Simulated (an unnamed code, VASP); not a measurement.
# Cross-check of SnS between VASP and the unnamed code, part 2 of 2

Aim: how closely do two programs agree when they are given the same cell, functional and k mesh? The cell is taken from a series of VASP runs on this material, whose earlier steps may have relaxed, scaled or displaced it; both programs get it as it stands.

VASP 6.6.1 and the unnamed code.

So far. Step 2 (unnamed code: elastic constants, PBEsol): The run ends at a pressure of 0.41 GPa.

### 3. VASP: elastic constants, PBEsol

Level of this step: PBEsol; plane waves and PAW (Sn_d, S) (VASP).

The same cell, functional, mesh and smearing now go to VASP, with its own data sets and cutoff.

Lines of VASP's logs that name or quote its potential files are left out.

The input, INCAR:

```
SYSTEM = SnS
PREC = Accurate
ENCUT = 700
EDIFF = 1E-08
NELM = 100
ISMEAR = 0
SIGMA = 0.03
LREAL = .FALSE.
ALGO = Normal
GGA = PS
NBANDS = 16
LORBIT = 11
LWAVE = .FALSE.
LCHARG = .FALSE.
KPAR = 4
IBRION = 6
NFREE = 2
POTIM = 0.015
ISIF = 3
NSW = 1
```

The input, POSCAR:

```
SnS
1.0
    0.0000000000      2.8633114661      2.8633114661
    2.8633114661      0.0000000000      2.8633114661
    2.8633114661      2.8633114661      0.0000000000
Sn S
1 1
Direct
    0.5000000000      0.5000000000      0.5000000000
    0.0000000000      0.0000000000      0.0000000000
```

The input, KPOINTS:

```
Automatic mesh
0
Gamma
8 8 8
0 0 0
```

PAW data sets: Sn_d and S (PBE family, release 64).

Launch:

```bash
$ mpirun -np 4 vasp_std
```

Numbers of over 12 decimals in the logs are rounded to 6 here.

The log of the run:

```text
[banner, memory and clock lines left out]
running    4 mpi-ranks, on    1 nodes
 distrk:  each k-point on    1 cores,    4 groups
 distr:  one band on    1 cores,    1 groups

 POSCAR found type information on POSCAR SnS
 POSCAR found :  2 types and       2 ions
|                                                                             |
|               ----> ADVICE to this user running VASP <----                  |
|                                                                             |
|     You enforced a specific xc type in the INCAR file but a different       |
|     [... a line on the potential file left out ...]
|     I HOPE YOU KNOW WHAT YOU ARE DOING!                                     |
|                                                                             |

 LDA part: xc-table for (Slater+PW92), standard interpolation
 POSCAR, INCAR and KPOINTS ok, starting setup
 FFT: planning ... GRIDC
 FFT: planning ... GRID_SOFT
 FFT: planning ... GRID
 WAVECAR not read
 entering main loop
       N       E                     dE             d eps       ncg     rms          rms(c)
DAV:   1     0.138575428270E+03    0.13858E+03   -0.12150E+04   936   0.199E+03
DAV:   2     0.321782213269E+01   -0.13536E+03   -0.13234E+03  1016   0.425E+02
DAV:   3    -0.947309882114E+01   -0.12691E+02   -0.12544E+02  1192   0.981E+01
DAV:   4    -0.976178248646E+01   -0.28868E+00   -0.28861E+00  1152   0.164E+01
DAV:   5    -0.976925648365E+01   -0.74740E-02   -0.74739E-02  1320   0.260E+00    0.622E+00
DAV:   6    -0.952349479725E+01    0.24576E+00   -0.69742E-01  1408   0.548E+00    0.403E+00
DAV:   7    -0.952021311073E+01    0.32817E-02   -0.72550E-02  1224   0.144E+00    0.178E+00
DAV:   8    -0.951953663996E+01    0.67647E-03   -0.71995E-03  1184   0.733E-01    0.976E-02
DAV:   9    -0.951949155832E+01    0.45082E-04   -0.89104E-04  1440   0.213E-01    0.656E-02
DAV:  10    -0.951952682278E+01   -0.35264E-04   -0.10125E-04  1152   0.720E-02    0.162E-02
DAV:  11    -0.951952812273E+01   -0.13000E-05   -0.54600E-06  1264   0.188E-02    0.702E-03
DAV:  12    -0.951952805781E+01    0.64926E-07   -0.51016E-07  1224   0.834E-03    0.339E-03
DAV:  13    -0.951952801795E+01    0.39851E-07   -0.40356E-08  1184   0.187E-03    0.240E-04
DAV:  14    -0.951952799199E+01    0.25964E-07   -0.50931E-09   856   0.948E-04    0.176E-04
DAV:  15    -0.951952799433E+01   -0.23356E-08   -0.81036E-10   688   0.226E-04
   1 F= -.95195280E+01 E0= -.95195280E+01  d E =-.240257E-19
[... from here on, the cycles between the ionic steps are left out ...]
   2 F= -.95166697E+01 E0= -.95166697E+01  d E =-.100769E-20
   3 F= -.95118390E+01 E0= -.95118390E+01  d E =-.174255E-16
   9 F= -.95188947E+01 E0= -.95188947E+01  d E =-.237147E-13
  10 F= -.95188947E+01 E0= -.95188947E+01  d E =-.253328E-13
  11 F= -.95188947E+01 E0= -.95188947E+01  d E =-.270370E-13
  12 F= -.95188947E+01 E0= -.95188947E+01  d E =-.164350E-13
  13 F= -.95188947E+01 E0= -.95188947E+01  d E =-.269960E-13
  14 F= -.95194868E+01 E0= -.95194868E+01  d E =-.265098E-19
  15 F= -.95194868E+01 E0= -.95194868E+01  d E =-.265218E-19
  16 F= -.95194853E+01 E0= -.95194853E+01  d E =-.265696E-19
 Finite differences progress:
  Degree of freedom:   8/  8
  Displacement:        1/  2
  Total:              15/ 16
 bond charge predicted
       N       E                     dE             d eps       ncg     rms          rms(c)
DAV:   1    -0.951584579907E+01    0.36395E-02   -0.71643E-01  1888   0.326E+00    0.265E-01
DAV:   2    -0.951958776117E+01   -0.37420E-02   -0.39308E-02  2368   0.121E+00    0.604E-02
DAV:   3    -0.951952018981E+01    0.67571E-04   -0.59131E-04  2384   0.156E-01    0.413E-02
DAV:   4    -0.951948334311E+01    0.36847E-04   -0.21475E-04  2400   0.750E-02    0.163E-02
DAV:   5    -0.951948569197E+01   -0.23489E-05   -0.45676E-05  2168   0.366E-02    0.168E-02
DAV:   6    -0.951948545163E+01    0.24034E-06   -0.35203E-06  2360   0.115E-02    0.101E-02
DAV:   7    -0.951948530030E+01    0.15133E-06   -0.53742E-07  2408   0.504E-03    0.189E-03
DAV:   8    -0.951948530575E+01   -0.54542E-08   -0.89133E-08  2296   0.168E-03
  17 F= -.95194853E+01 E0= -.95194853E+01  d E =-.265358E-19
 Finite differences progress:
  Degree of freedom:   8/  8
  Displacement:        2/  2
  Total:              16/ 16
```

Parts of OUTCAR (step 3):

```text
ion  position               nearest neighbor table
   1  0.500  0.500  0.500-   2 2.86   2 2.86   2 2.86   2 2.86   2 2.86   2 2.86
   2  0.000  0.000  0.000-   1 2.86   1 2.86   1 2.86   1 2.86   1 2.86   1 2.86

  LATTYP: Found a face centered cubic cell.
 ALAT       =     5.7266229322

 Subroutine GETGRP returns: Found 48 space group operations
 (whereof 48 operations were pure point group operations)

The static configuration has the point symmetry O_h .

 Found     29 irreducible k-points:

   k-points           NKPTS =     29   k-points in BZ     NKDIM =     29   number of bands    NBANDS=     16

   dimension x,y,z NGX =    36 NGY =   36 NGZ =   36
   dimension x,y,z NGXF=    72 NGYF=   72 NGZF=   72

   ENCUT  =  700.0 eV  51.45 Ry    7.17 a.u.   8.74  8.74  8.74*2*pi/ulx,y,z

   NELECT =      20.0000    total number of electrons

 k-points in reciprocal lattice and weights: Automatic mesh
   0.00000000  0.00000000  0.00000000       0.002
   0.12500000  0.00000000  0.00000000       0.016
   0.25000000  0.00000000  0.00000000       0.016
   0.37500000  0.00000000  0.00000000       0.016
   0.50000000  0.00000000  0.00000000       0.008
   0.12500000  0.12500000  0.00000000       0.012
   0.25000000  0.12500000  0.00000000       0.047
   0.37500000  0.12500000  0.00000000       0.047
   0.50000000  0.12500000  0.00000000       0.047
[...]
-0.37500000  0.50000000  0.12500000       0.023
  -0.25000000  0.50000000  0.25000000       0.012

 average (electrostatic) potential at core
       1 -99.9888       2 -84.9713

 E-fermi :   7.0196

 k-point     1 :       0.0000    0.0000    0.0000
  band No.  band energies     occupation
    ...
      6      -7.3543      2.00000
      7       2.2391      2.00000
      8       4.2324      2.00000
      9       4.2331      2.00000
     10       4.2331      2.00000
     11      11.9016      0.00000
     12      11.9016      0.00000
     13      11.9060      0.00000
     14      12.7797      0.00000
     15      12.7837      0.00000
    ...

 k-point     2 :       0.1250    0.0000    0.0000
  band No.  band energies     occupation
    ...
      6      -7.2185      2.00000
      7       1.4014      2.00000
      8       4.2515      2.00000
      9       4.2520      2.00000
     10       4.9337      2.00000
     11      10.7143      0.00000
     12      10.9420      0.00000
     13      10.9449      0.00000
     14      12.9856      0.00000
     15      13.2161      0.00000
    ...

 k-point     3 :       0.2500    0.0000    0.0000
  band No.  band energies     occupation
    ...
      6      -6.8454      2.00000
      7       0.0516      2.00000
      8       4.3146      2.00000
      9       4.3153      2.00000
     10       5.8828      2.00000
     11       9.2622      0.00000
     12       9.6195      0.00000
     13       9.6208      0.00000
     14      13.2815      0.00000
     15      14.2123      0.00000
    ...

  Total        0.1429656      0.1409623      0.1409623      0.0000000      0.0000000      0.0000000
  in kB        4.8787242      4.8103607      4.8103607      0.0000000      0.0000000      0.0000000
  external PRESSURE =       4.8331485 kB  Pullay stress =       0.0000000 kB

  energy-cutoff  :      700.00
  volume of cell :       46.95
      direct lattice vectors                 reciprocal lattice vectors
     0.000000000  2.863311466  2.863311466    -0.174622987  0.174622987  0.174622987
     2.863311466  0.000000000  2.863311466     0.174622987 -0.174622987  0.174622987
     2.863311466  2.863311466  0.000000000     0.174622987  0.174622987 -0.174622987

 POSITION                                       TOTAL-FORCE (eV/Angst)
 -----------------------------------------------------------------------------------
      2.86331      2.86331      2.86331        -0.005752      0.000000      0.000000
     -0.01500      0.00000      0.00000         0.005752      0.000000      0.000000
 -----------------------------------------------------------------------------------
    total drift:                                0.000001     -0.000000     -0.000000

  FREE ENERGIE OF THE ION-ELECTRON SYSTEM (eV)
  ---------------------------------------------------
  free  energy   TOTEN  =        -9.5194853058 eV

  energy  without entropy=       -9.5194853058  energy(sigma->0) =       -9.51948531

  SYMMETRIZED ELASTIC MODULI (kBar)
 Direction    XX          YY          ZZ          XY          YZ          ZX
 --------------------------------------------------------------------------------
 XX        1595.8392    144.6567    144.6567     -0.0000     -0.0000      0.0000
 YY         144.6567   1595.8392    144.6567     -0.0000      0.0000      0.0000
 ZZ         144.6567    144.6567   1595.8392      0.0000      0.0000      0.0000
 XY          -0.0000     -0.0000      0.0000    194.2369      0.0000      0.0000
 YZ          -0.0000      0.0000      0.0000      0.0000    194.2369     -0.0000
 ZX           0.0000      0.0000      0.0000      0.0000     -0.0000    194.2369
 --------------------------------------------------------------------------------

 Eigenvectors and eigenvalues of the dynamical matrix
 ----------------------------------------------------

   1 f  =    1.923498 THz    12.085696 2PiTHz   64.160994 cm-1     7.954946 meV
             X         Y         Z           dx          dy          dz
      2.863311  2.863311  2.863311    -0.000000   -0.458088    0.000000
      0.000000  0.000000  0.000000     0.000000    0.888907    0.000000

   2 f  =    1.923498 THz    12.085696 2PiTHz   64.160994 cm-1     7.954946 meV
             X         Y         Z           dx          dy          dz
      2.863311  2.863311  2.863311     0.458088   -0.000000    0.000000
      0.000000  0.000000  0.000000    -0.888907    0.000000    0.000000

   3 f  =    1.923498 THz    12.085696 2PiTHz   64.160994 cm-1     7.954946 meV
             X         Y         Z           dx          dy          dz
      2.863311  2.863311  2.863311     0.000000    0.000000   -0.458088
      0.000000  0.000000  0.000000     0.000000   -0.000000    0.888907

   4 f/i=    0.006664 THz     0.041874 2PiTHz    0.222301 cm-1     0.027562 meV
             X         Y         Z           dx          dy          dz
      2.863311  2.863311  2.863311     0.069174    0.678066    0.570611
      0.000000  0.000000  0.000000     0.035648    0.349434    0.294058

   5 f/i=    0.006664 THz     0.041874 2PiTHz    0.222301 cm-1     0.027562 meV
             X         Y         Z           dx          dy          dz
      2.863311  2.863311  2.863311    -0.877560   -0.027369    0.138909
      0.000000  0.000000  0.000000    -0.452240   -0.014104    0.071585

   6 f/i=    0.006664 THz     0.041874 2PiTHz    0.222301 cm-1     0.027562 meV
             X         Y         Z           dx          dy          dz
      2.863311  2.863311  2.863311     0.123530   -0.574136    0.667281
      0.000000  0.000000  0.000000     0.063660   -0.295875    0.343875

 ELASTIC MODULI CONTR FROM IONIC RELAXATION (kBar)
 Direction    XX          YY          ZZ          XY          YZ          ZX
 --------------------------------------------------------------------------------
 XX           0.0000      0.0000      0.0000      0.0000      0.0000      0.0000
 YY           0.0000      0.0000      0.0000      0.0000      0.0000      0.0000
 ZZ           0.0000      0.0000      0.0000      0.0000      0.0000      0.0000
 XY           0.0000      0.0000      0.0000      0.0000      0.0000      0.0000
 YZ           0.0000      0.0000      0.0000      0.0000      0.0000      0.0000
 ZX           0.0000      0.0000      0.0000      0.0000      0.0000      0.0000
 --------------------------------------------------------------------------------

 TOTAL ELASTIC MODULI (kBar)
 Direction    XX          YY          ZZ          XY          YZ          ZX
 --------------------------------------------------------------------------------
 XX        1595.8392    144.6567    144.6567     -0.0000     -0.0000      0.0000
 YY         144.6567   1595.8392    144.6567     -0.0000      0.0000      0.0000
 ZZ         144.6567    144.6567   1595.8392      0.0000      0.0000      0.0000
 XY          -0.0000     -0.0000      0.0000    194.2369      0.0000      0.0000
 YZ          -0.0000      0.0000      0.0000      0.0000    194.2369     -0.0000
 ZX           0.0000      0.0000      0.0000      0.0000     -0.0000    194.2369
 --------------------------------------------------------------------------------

 total charge
# of ion       s       p       d       tot
------------------------------------------
    1        1.391   0.676  10.007  12.074
    2        1.359   2.285   0.000   3.644
--------------------------------------------------
tot          2.750   2.961  10.007  15.718

[... 3 further parts left out ...]
```

CONTCAR:

```
SnS
   1.00000000000000
     0.0000000000000000    2.8633114660999999    2.8633114660999999
     2.8633114660999999    0.0000000000000000    2.8633114660999999
     2.8633114660999999    2.8633114660999999    0.0000000000000000
  Sn              S
     1     1
Direct
     0.5000000000000000    0.5000000000000000    0.5000000000000000
     0.0026193448001713   -0.0026193448001713   -0.0026193448001713
```

### 4. Differences

Known differences besides the potentials themselves: the cutoff is 420 eV in the unnamed code and 700 eV in VASP; the unnamed code makes its cores anew for this functional, VASP keeps those of its PBE data sets; VASP leaves aspherical gradient terms in its spheres out (LASPH is not set), the unnamed code keeps them. Total energies have different zeros and are not compared.

Compared:

```
 quantity  unnamed  VASP  difference
C11 (GPa)   159.2  159.6     -0.25 %
C22 (GPa)   159.2  159.6     -0.25 %
C33 (GPa)   159.2  159.6     -0.25 %
C12 (GPa)    14.9   14.5     +3.18 %
C13 (GPa)    14.9   14.5     +3.18 %
C23 (GPa)    14.9   14.5     +3.18 %
C44 (GPa)    19.5   19.4     +0.62 %
C55 (GPa)    19.5   19.4     +0.62 %
C66 (GPa)    19.5   19.4     +0.62 %
```

### 5. What came out

```
difference in C12 (elastic constants, PBEsol) : 3.2 %
```

**Reading.** The difference in C12 is 3.2 % (elastic constants, PBEsol), within the 5 % picked in this series as the mark of a large difference. How closely two codes agree says nothing of how well the functional describes the real material.

[Lines on the potential files, build, host, timing and source positions are cut from VASP's logs without a mark.]

[Logs are printed without paths, hosts, clocks, repeated set-up lines and the standing remarks that a program may print on its own settings, such as how far it seeks lower states.]

[Hosts, paths, dates, database ids (printed as entryN), source tags and the programs' standing remarks are cut or masked in the printed files.]
